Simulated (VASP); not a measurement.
# CeO2 (Fm-3m) in VASP: a series of runs

The runs below take CeO2 through single point, relaxation of cell and atoms, with LDA+U.

Everything below comes from runs of VASP 6.6.1. Logs are shortened: lines on timing, memory, paths and dates and some standing lists are left out, and cuts for length are marked.

**1. The cell of the first run**

The structure is cubic, space group Fm-3m (No. 225). Conventional cell: a = 5.372 Å, b = 5.372 Å, c = 5.372 Å, α = 90.00°, β = 90.00°, γ = 90.00°. Within 3.1 Å of Ce (site symmetry m-3m) lie 8 O at 2.33 Å. O (site symmetry -43m) has 4 Ce at 2.33 Å and 6 O at 2.69 Å within 3.1 Å.

**2. Single point, LDA+U**

The input, INCAR:

```
PREC = Accurate
ENCUT = 520
EDIFF = 1E-6
ISMEAR = 0
SIGMA = 0.01
LREAL = F
LASPH = T
NELM = 150
ALGO = Normal
ISIF = 2
LWAVE = F
LCHARG = F
LMAXMIX = 6
LDAU = T
LDAUTYPE = 2
LDAUL = 3 -1
LDAUU = 5 0
LDAUJ = 0 0
LDAUPRINT = 1
GGA = CA
NBANDS = 19
```

The input, KPOINTS:

```
Automatic mesh
0
Gamma
  8 8 8
```

The input, POSCAR:

```
CeO2
1.0
    0.0000000000      2.6860653399      2.6860653399
    2.6860653399      0.0000000000      2.6860653399
    2.6860653399      2.6860653399      0.0000000000
Ce O
1 2
Direct
    0.0000000000      0.0000000000      0.0000000000
    0.2500000000      0.2500000000      0.2500000000
    0.7500000000      0.7500000000      0.7500000000
```

Potentials or basis: VASP PAW LDA potentials, release 64 (Ce, O).

Command:

```sh
$ cat potpaw_LDA.64/Ce/POTCAR potpaw_LDA.64/O/POTCAR > POTCAR
$ mpirun -np 1 vasp_std > vasp.out
```

OUTCAR:

```text
PREC = Accurate
   ENCUT = 520
   EDIFF = 1E-6
   ISMEAR = 0
   LREAL = F
   LASPH = T
   NELM = 150
   ISIF = 2
   GGA = CA

 ion  position               nearest neighbor table
   1  0.000  0.000  0.000-   3 2.33   3 2.33   3 2.33   2 2.33   3 2.33   2 2.33   2 2.33   2 2.33

   2  0.250  0.250  0.250-   1 2.33   1 2.33   1 2.33   1 2.33
   3  0.750  0.750  0.750-   1 2.33   1 2.33   1 2.33   1 2.33

  LATTYP: Found a face centered cubic cell.
 ALAT       =     5.3721306798

  Lattice vectors:

 A1 = (   0.0000000000,   2.6860653399,   2.6860653399)
 A2 = (   2.6860653399,   0.0000000000,   2.6860653399)
 A3 = (   2.6860653399,   2.6860653399,   0.0000000000)

Analysis of symmetry for initial positions (statically):
=====================================================================
 Subroutine PRICEL returns:
 Original cell was already a primitive cell.

 Routine SETGRP: Setting up the symmetry group for a
 face centered cubic supercell.

 Subroutine GETGRP returns: Found 48 space group operations
 (whereof 48 operations were pure point group operations)
 out of a pool of 48 trial point group operations.

The static configuration has the point symmetry O_h .

Analysis of symmetry for dynamics (positions and initial velocities):
=====================================================================
 Subroutine PRICEL returns:
 Original cell was already a primitive cell.

 Routine SETGRP: Setting up the symmetry group for a
 face centered cubic supercell.

 Subroutine GETGRP returns: Found 48 space group operations
 (whereof 48 operations were pure point group operations)
 out of a pool of 48 trial point group operations.

The dynamic configuration has the point symmetry O_h .

 Subroutine INISYM returns: Found 48 space group operations
 (whereof 48 operations are pure point group operations),
 and found     1 'primitive' translations

----------------------------------------------------------------------------------------

                                     Primitive cell

  volume of cell :      38.7596

  direct lattice vectors                    reciprocal lattice vectors
     0.000000000  2.686065340  2.686065340    -0.186145881  0.186145881  0.186145881
     2.686065340  0.000000000  2.686065340     0.186145881 -0.186145881  0.186145881
     2.686065340  2.686065340  0.000000000     0.186145881  0.186145881 -0.186145881

  length of vectors
     3.798670033  3.798670033  3.798670033     0.322414124  0.322414124  0.322414124

  position of ions in fractional coordinates (direct lattice)
     0.000000000  0.000000000  0.000000000
     0.250000000  0.250000000  0.250000000
     0.750000000  0.750000000  0.750000000

  ion indices of the primitive-cell ions
   primitive index   ion index
                 1           1
                 2           2
                 3           3

----------------------------------------------------------------------------------------
[... 87 lines left out ...]
   IALGO  =     38    algorithm
   IMIX   =      4    mixing-type and parameters
     AMIX     =   0.40;   BMIX     =  1.00
     AMIX_MAG =   1.60;   BMIX_MAG =  1.00
  volume/ion in A,a.u.               =      12.92        87.19
  Fermi-wavevector in a.u.,A,eV,Ry     =   1.395357  2.636842 26.490832  1.947021
  Thomas-Fermi vector in A             =   2.518817
   LORBIT       =      0    0 simple, 1 ext, 2 COOP (PROOUT), +10 PAW based schemes
 LDA+U is selected, type is set to LDAUTYPE =  2
   angular momentum for each species LDAUL =     3   -1
   U (eV)           for each species LDAUU =   5.0  0.0
   J (eV)           for each species LDAUJ =   0.0  0.0
   GGA     = CA    functional components
   LHFCALC =     F    Hartree Fock is set to
   AEXX    =    0.0000 exact exchange contribution
   IVDW    =     0    specifies the selected vdW correction
   LEPSILON=     F    determine dielectric tensor
   LRPA    =     F    only Hartree local field effects (RPA)
 non-spin polarized calculation
 Gauss-broadening in eV      SIGMA  =   0.01
  energy-cutoff  :      520.00
  volume of cell :       38.76
 maximum number of plane-waves:      1056
   NGX = 15   NGY = 15   NGZ = 15

atom =   1  type =  1  l = 3

 onsite density matrix

spin component  1

  0.0423  0.0000  0.0102  0.0000  0.0000 -0.0000  0.0000
  0.0000  0.1465 -0.0000 -0.0000 -0.0000  0.0000 -0.0000
  0.0102 -0.0000  0.0370  0.0000  0.0000 -0.0000 -0.0000
  0.0000 -0.0000  0.0000  0.0502  0.0000  0.0000 -0.0000
  0.0000 -0.0000  0.0000  0.0000  0.0370  0.0000 -0.0102
 -0.0000  0.0000 -0.0000  0.0000  0.0000  0.0291  0.0000
  0.0000 -0.0000 -0.0000 -0.0000 -0.0102  0.0000  0.0423

spin component  2

  0.0423  0.0000  0.0102  0.0000  0.0000 -0.0000  0.0000
  0.0000  0.1465 -0.0000 -0.0000 -0.0000  0.0000 -0.0000
  0.0102 -0.0000  0.0370  0.0000  0.0000 -0.0000 -0.0000
  0.0000 -0.0000  0.0000  0.0502  0.0000  0.0000 -0.0000
  0.0000 -0.0000  0.0000  0.0000  0.0370  0.0000 -0.0102
 -0.0000  0.0000 -0.0000  0.0000  0.0000  0.0291  0.0000
  0.0000 -0.0000 -0.0000 -0.0000 -0.0102  0.0000  0.0423

 occupancies and eigenvectors

  o =  0.0291  v =  0.6077 -0.0000 -0.7845 -0.0000 -0.0975 -0.0073 -0.0755  0.0000  0.0000  0.0000  0.0000  0.0000  0.0000  0.0000      0.0000  0.0000  0.0000  0.0000  0.0000  0.0000  0.0000  0.0000  0.0000  0.0000  0.0000  0.0000  0.0000  0.0000
  o =  0.0291  v =  0.0000  0.0000  0.0000  0.0000  0.0000  0.0000  0.0000  0.6077 -0.0000 -0.7845 -0.0000 -0.0975 -0.0073 -0.0755      0.0000  0.0000  0.0000  0.0000  0.0000  0.0000  0.0000  0.0000  0.0000  0.0000  0.0000  0.0000  0.0000  0.0000
  o =  0.0291  v =  0.0755  0.0000 -0.0975 -0.0000  0.7845 -0.0028  0.6077  0.0000  0.0000  0.0000  0.0000  0.0000  0.0000  0.0000      0.0000  0.0000  0.0000  0.0000  0.0000  0.0000  0.0000  0.0000  0.0000  0.0000  0.0000  0.0000  0.0000  0.0000
  o =  0.0291  v =  0.0000  0.0000  0.0000  0.0000  0.0000  0.0000  0.0000  0.0755  0.0000 -0.0975 -0.0000  0.7845 -0.0028  0.6077      0.0000  0.0000  0.0000  0.0000  0.0000  0.0000  0.0000  0.0000  0.0000  0.0000  0.0000  0.0000  0.0000  0.0000
  o =  0.0291  v =  0.0047 -0.0000 -0.0060 -0.0000  0.0015  1.0000  0.0011  0.0000  0.0000  0.0000  0.0000  0.0000  0.0000  0.0000      0.0000  0.0000  0.0000  0.0000  0.0000  0.0000  0.0000  0.0000  0.0000  0.0000  0.0000  0.0000  0.0000  0.0000
  o =  0.0291  v =  0.0000  0.0000  0.0000  0.0000  0.0000  0.0000  0.0000  0.0047 -0.0000 -0.0060 -0.0000  0.0015  1.0000  0.0011      0.0000  0.0000  0.0000  0.0000  0.0000  0.0000  0.0000  0.0000  0.0000  0.0000  0.0000  0.0000  0.0000  0.0000
  o =  0.0502  v =  0.0000  0.0000  0.0000  0.0000  0.0000  0.0000  0.0000  0.0382  0.0000  0.0296 -0.0020  0.6117 -0.0000 -0.7896      0.0000  0.0000  0.0000  0.0000  0.0000  0.0000  0.0000  0.0000  0.0000  0.0000  0.0000  0.0000  0.0000  0.0000
  o =  0.0502  v =  0.0382  0.0000  0.0296 -0.0020  0.6117 -0.0000 -0.7896  0.0000  0.0000  0.0000  0.0000  0.0000  0.0000  0.0000      0.0000  0.0000  0.0000  0.0000  0.0000  0.0000  0.0000  0.0000  0.0000  0.0000  0.0000  0.0000  0.0000  0.0000
  o =  0.0502  v =  0.0000  0.0000  0.0000  0.0000  0.0000  0.0000  0.0000 -0.7896  0.0000 -0.6117  0.0010  0.0296  0.0000 -0.0382      0.0000  0.0000  0.0000  0.0000  0.0000  0.0000  0.0000  0.0000  0.0000  0.0000  0.0000  0.0000  0.0000  0.0000
  o =  0.0502  v = -0.7896  0.0000 -0.6117  0.0010  0.0296  0.0000 -0.0382  0.0000  0.0000  0.0000  0.0000  0.0000  0.0000  0.0000      0.0000  0.0000  0.0000  0.0000  0.0000  0.0000  0.0000  0.0000  0.0000  0.0000  0.0000  0.0000  0.0000  0.0000
  o =  0.0502  v =  0.0008  0.0000  0.0007  1.0000  0.0012  0.0000 -0.0015  0.0000  0.0000  0.0000  0.0000  0.0000  0.0000  0.0000      0.0000  0.0000  0.0000  0.0000  0.0000  0.0000  0.0000  0.0000  0.0000  0.0000  0.0000  0.0000  0.0000  0.0000
  o =  0.0502  v =  0.0000  0.0000  0.0000  0.0000  0.0000  0.0000  0.0000  0.0008  0.0000  0.0007  1.0000  0.0012  0.0000 -0.0015      0.0000  0.0000  0.0000  0.0000  0.0000  0.0000  0.0000  0.0000  0.0000  0.0000  0.0000  0.0000  0.0000  0.0000
  o =  0.1465  v =  0.0000  0.0000  0.0000  0.0000  0.0000  0.0000  0.0000  0.0000  1.0000 -0.0000 -0.0000 -0.0000  0.0000 -0.0000      0.0000  0.0000  0.0000  0.0000  0.0000  0.0000  0.0000  0.0000  0.0000  0.0000  0.0000  0.0000  0.0000  0.0000
  o =  0.1465  v =  0.0000  1.0000 -0.0000 -0.0000 -0.0000  0.0000 -0.0000  0.0000  0.0000  0.0000  0.0000  0.0000  0.0000  0.0000      0.0000  0.0000  0.0000  0.0000  0.0000  0.0000  0.0000  0.0000  0.0000  0.0000  0.0000  0.0000  0.0000  0.0000

 number of electron      24.0000005 magnetization

 Free energy of the ion-electron system (eV)
  ---------------------------------------------------
  ext. energy  EPLUGINS =         0.00000000
  ---------------------------------------------------
  free energy    TOTEN  =       -26.82413111 eV

  energy without entropy =      -26.82413111  energy(sigma->0) =      -26.82413111

 E-fermi :   5.5955     XC(G=0): -11.9470

 val. band max:        5.5383214545   @ k =  -0.2500   0.2500   0.0000
 cond. band min:       7.9231736547   @ k =   0.5000   0.0000   0.0000
 fundamental gap:      2.3848522002
 Fermi energy:         5.5955490355

 k-point     1 :       0.0000    0.0000    0.0000
  band No.  band energies     occupation
      1     -27.6478      2.00000
      2     -10.6664      2.00000
      3      -9.7050      2.00000
      4      -9.7050      2.00000
      5      -9.7050      2.00000
      6      -9.5251      2.00000
[... 505 lines left out ...]
      6      -7.1098      2.00000
[... 11 lines left out ...]
     18       8.6264      0.00000
     19       8.6595      0.00000

 [... further k-points ...]

------------------------ aborting loop because EDIFF is reached ----------------------------------------

  FORCE on cell =-STRESS in cart. coord.  units (eV):
  Direction    XX          YY          ZZ          XY          YZ          ZX
  --------------------------------------------------------------------------------------
  -------------------------------------------------------------------------------------
  Total        1.0581622      1.0581622      1.0581622      0.0000000     -0.0000000     -0.0000000
  in kB       43.7404380     43.7404380     43.7404380      0.0000000     -0.0000000     -0.0000000
  external PRESSURE =      43.7404380 kB  Pullay stress =       0.0000000 kB

 VOLUME and BASIS-vectors are now :
 -----------------------------------------------------------------------------
  energy-cutoff  :      520.00
  volume of cell :       38.76
      direct lattice vectors                 reciprocal lattice vectors
     0.000000000  2.686065340  2.686065340    -0.186145881  0.186145881  0.186145881
     2.686065340  0.000000000  2.686065340     0.186145881 -0.186145881  0.186145881
     2.686065340  2.686065340  0.000000000     0.186145881  0.186145881 -0.186145881

 POSITION                                       TOTAL-FORCE (eV/Angst)
 -----------------------------------------------------------------------------------
      0.00000      0.00000      0.00000         0.000000      0.000000     -0.000000
      1.34303      1.34303      1.34303         0.000000     -0.000000     -0.000000
      4.02910      4.02910      4.02910        -0.000000      0.000000      0.000000
 -----------------------------------------------------------------------------------
    total drift:                                0.000000      0.000000      0.000000

  FREE ENERGIE OF THE ION-ELECTRON SYSTEM (eV)
  ---------------------------------------------------
  free  energy   TOTEN  =       -26.8241311093 eV

  energy  without entropy=      -26.8241311093  energy(sigma->0) =      -26.82413111
```

It took 12 s on 1 thread of Intel Xeon 6975P-C (Granite Rapids), shared host; peak memory 0.16 GiB.

What came out:

| Item | Value |
| --- | --- |
| Free energy | -26.8241 eV |
| Pressure | 4.4 GPa |
| Band gap on the k mesh | 2.38 eV, indirect (least direct gap 2.61 eV) |

Eigenvalues of the final occupation matrices:
| site | spin | trace | eigenvalues |
| --- | --- | --- | --- |
| site 1 f | 1 | 0.38 | 0.03 0.03 0.03 0.05 0.05 0.05 0.15 |
| site 1 f | 2 | 0.38 | 0.03 0.03 0.03 0.05 0.05 0.05 0.15 |

Caveat: spin-orbit coupling is left out, which moves the levels of the heavy elements.

**3. Relaxation of cell and atoms, LDA+U**

The input, INCAR:

```
ALGO     = Normal         # electronic algorithm
EDIFF    = 1E-7           # SCF threshold, eV
EDIFFG   = -0.001         # ionic threshold
ENCUT    = 600            # plane-wave cutoff, eV
IBRION   = 2              # ionic algorithm
ISIF     = 3              # what is computed and relaxed
ISMEAR   = 0              # smearing method
LASPH    = T              # aspherical terms in the spheres
LCHARG   = F              # write CHGCAR
LDAU     = T              # DFT+U
LDAUJ    = 0 0          
LDAUL    = 3 -1           # shell
LDAUPRINT= 1            
LDAUTYPE = 2            
LDAUU    = 5 0            # U, eV
LMAXMIX  = 6              # l up to which the mixer works
LREAL    = F              # projectors in reciprocal space
LWAVE    = F              # write WAVECAR
NELM     = 150            # most SCF steps
NSW      = 80             # ionic steps
PREC     = Accurate       # precision mode
SIGMA    = 0.01           # smearing width, eV
```

The input, KPOINTS:

```
k-points
0
Gamma
  8 8 8
```

POSCAR is that of step 2.

Potentials or basis: VASP PAW LDA potentials, release 64 (Ce, O).

Command:

```sh
$ cat potpaw_LDA.64/Ce/POTCAR potpaw_LDA.64/O/POTCAR > POTCAR
$ mpirun -np 1 vasp_std > vasp.out
```

It took 65 s on 1 thread of Intel Xeon 6975P-C (Granite Rapids), shared host; peak memory 0.18 GiB.

Results (log left out):

```yaml
Free_energy: -26.8394 eV
Relaxed_volume: 13.17 Å³/atom
Relaxed_cell: a = 3.823 Å, b = 3.823 Å, c = 3.823 Å, α = 60.00°, β = 60.00°, γ = 60.00°
Space_group_after_relaxing_to_0.05_Å: Fm-3m (No. 225)
Energy_gained_by_relaxing: 3.3 meV/atom
Ionic_steps: 16
Pressure_after_relaxing: 0.0 GPa
Band_gap_on_the_k_mesh: 2.32 eV, indirect (least direct gap 2.54 eV)
```

Step by step:
```tsv
step	energy change (eV)	largest force (eV/Å)	pressure (GPa)	volume (Å³)
1	0.0000	0.0000	4.27	38.76
2	0.0129	0.0000	-5.91	40.72
3	-0.0099	0.0000	-0.03	39.52
4	-0.0099	0.0000	0.05	39.51
5	-0.0099	0.0000	0.05	39.51
6	-0.0099	0.0000	0.05	39.51
7	-0.0099	0.0000	0.05	39.51
8	-0.0099	0.0000	0.04	39.51
9	-0.0099	0.0000	0.04	39.51
10	-0.0099	0.0000	0.04	39.51
11	-0.0099	0.0000	0.04	39.51
12	-0.0099	0.0000	0.04	39.51
13	-0.0099	0.0000	0.04	39.51
14	-0.0099	0.0000	0.04	39.51
15	-0.0099	0.0000	0.02	39.51
16	-0.0099	0.0000	0.00	39.52
```

Final structure:
```yaml
crystal:
  lattice:
    - [0.00000, 2.70348, 2.70348]
    - [2.70348, 0.00000, 2.70348]
    - [2.70348, 2.70348, 0.00000]
  atoms:
    - { symbol: Ce, position: [0.00000, 0.00000, 0.00000] }
    - { symbol: O, position: [0.25000, 0.25000, 0.25000] }
    - { symbol: O, position: [0.75000, 0.75000, 0.75000] }
```

Levels at points of the mesh, in eV from the valence-band top:
```
           k point  band 10  band 11  band 12  band 13  band 14  band 15
(0.00, 0.00, 0.00)    -0.51    -0.51    -0.51     2.55     2.85     2.85
(0.50, 0.00, 0.00)    -1.35    -0.76    -0.76     2.32     2.67     2.67
(0.50, 0.50, 0.00)    -0.93    -0.93    -0.56     2.56     2.59     2.59
```

Eigenvalues of the final occupation matrices:
| site | spin | trace | eigenvalues |
| --- | --- | --- | --- |
| site 1 f | 1 | 0.38 | 0.03 0.03 0.03 0.05 0.05 0.05 0.15 |
| site 1 f | 2 | 0.38 | 0.03 0.03 0.03 0.05 0.05 0.05 0.15 |

Caveat: spin-orbit coupling is left out, which moves the levels of the heavy elements.
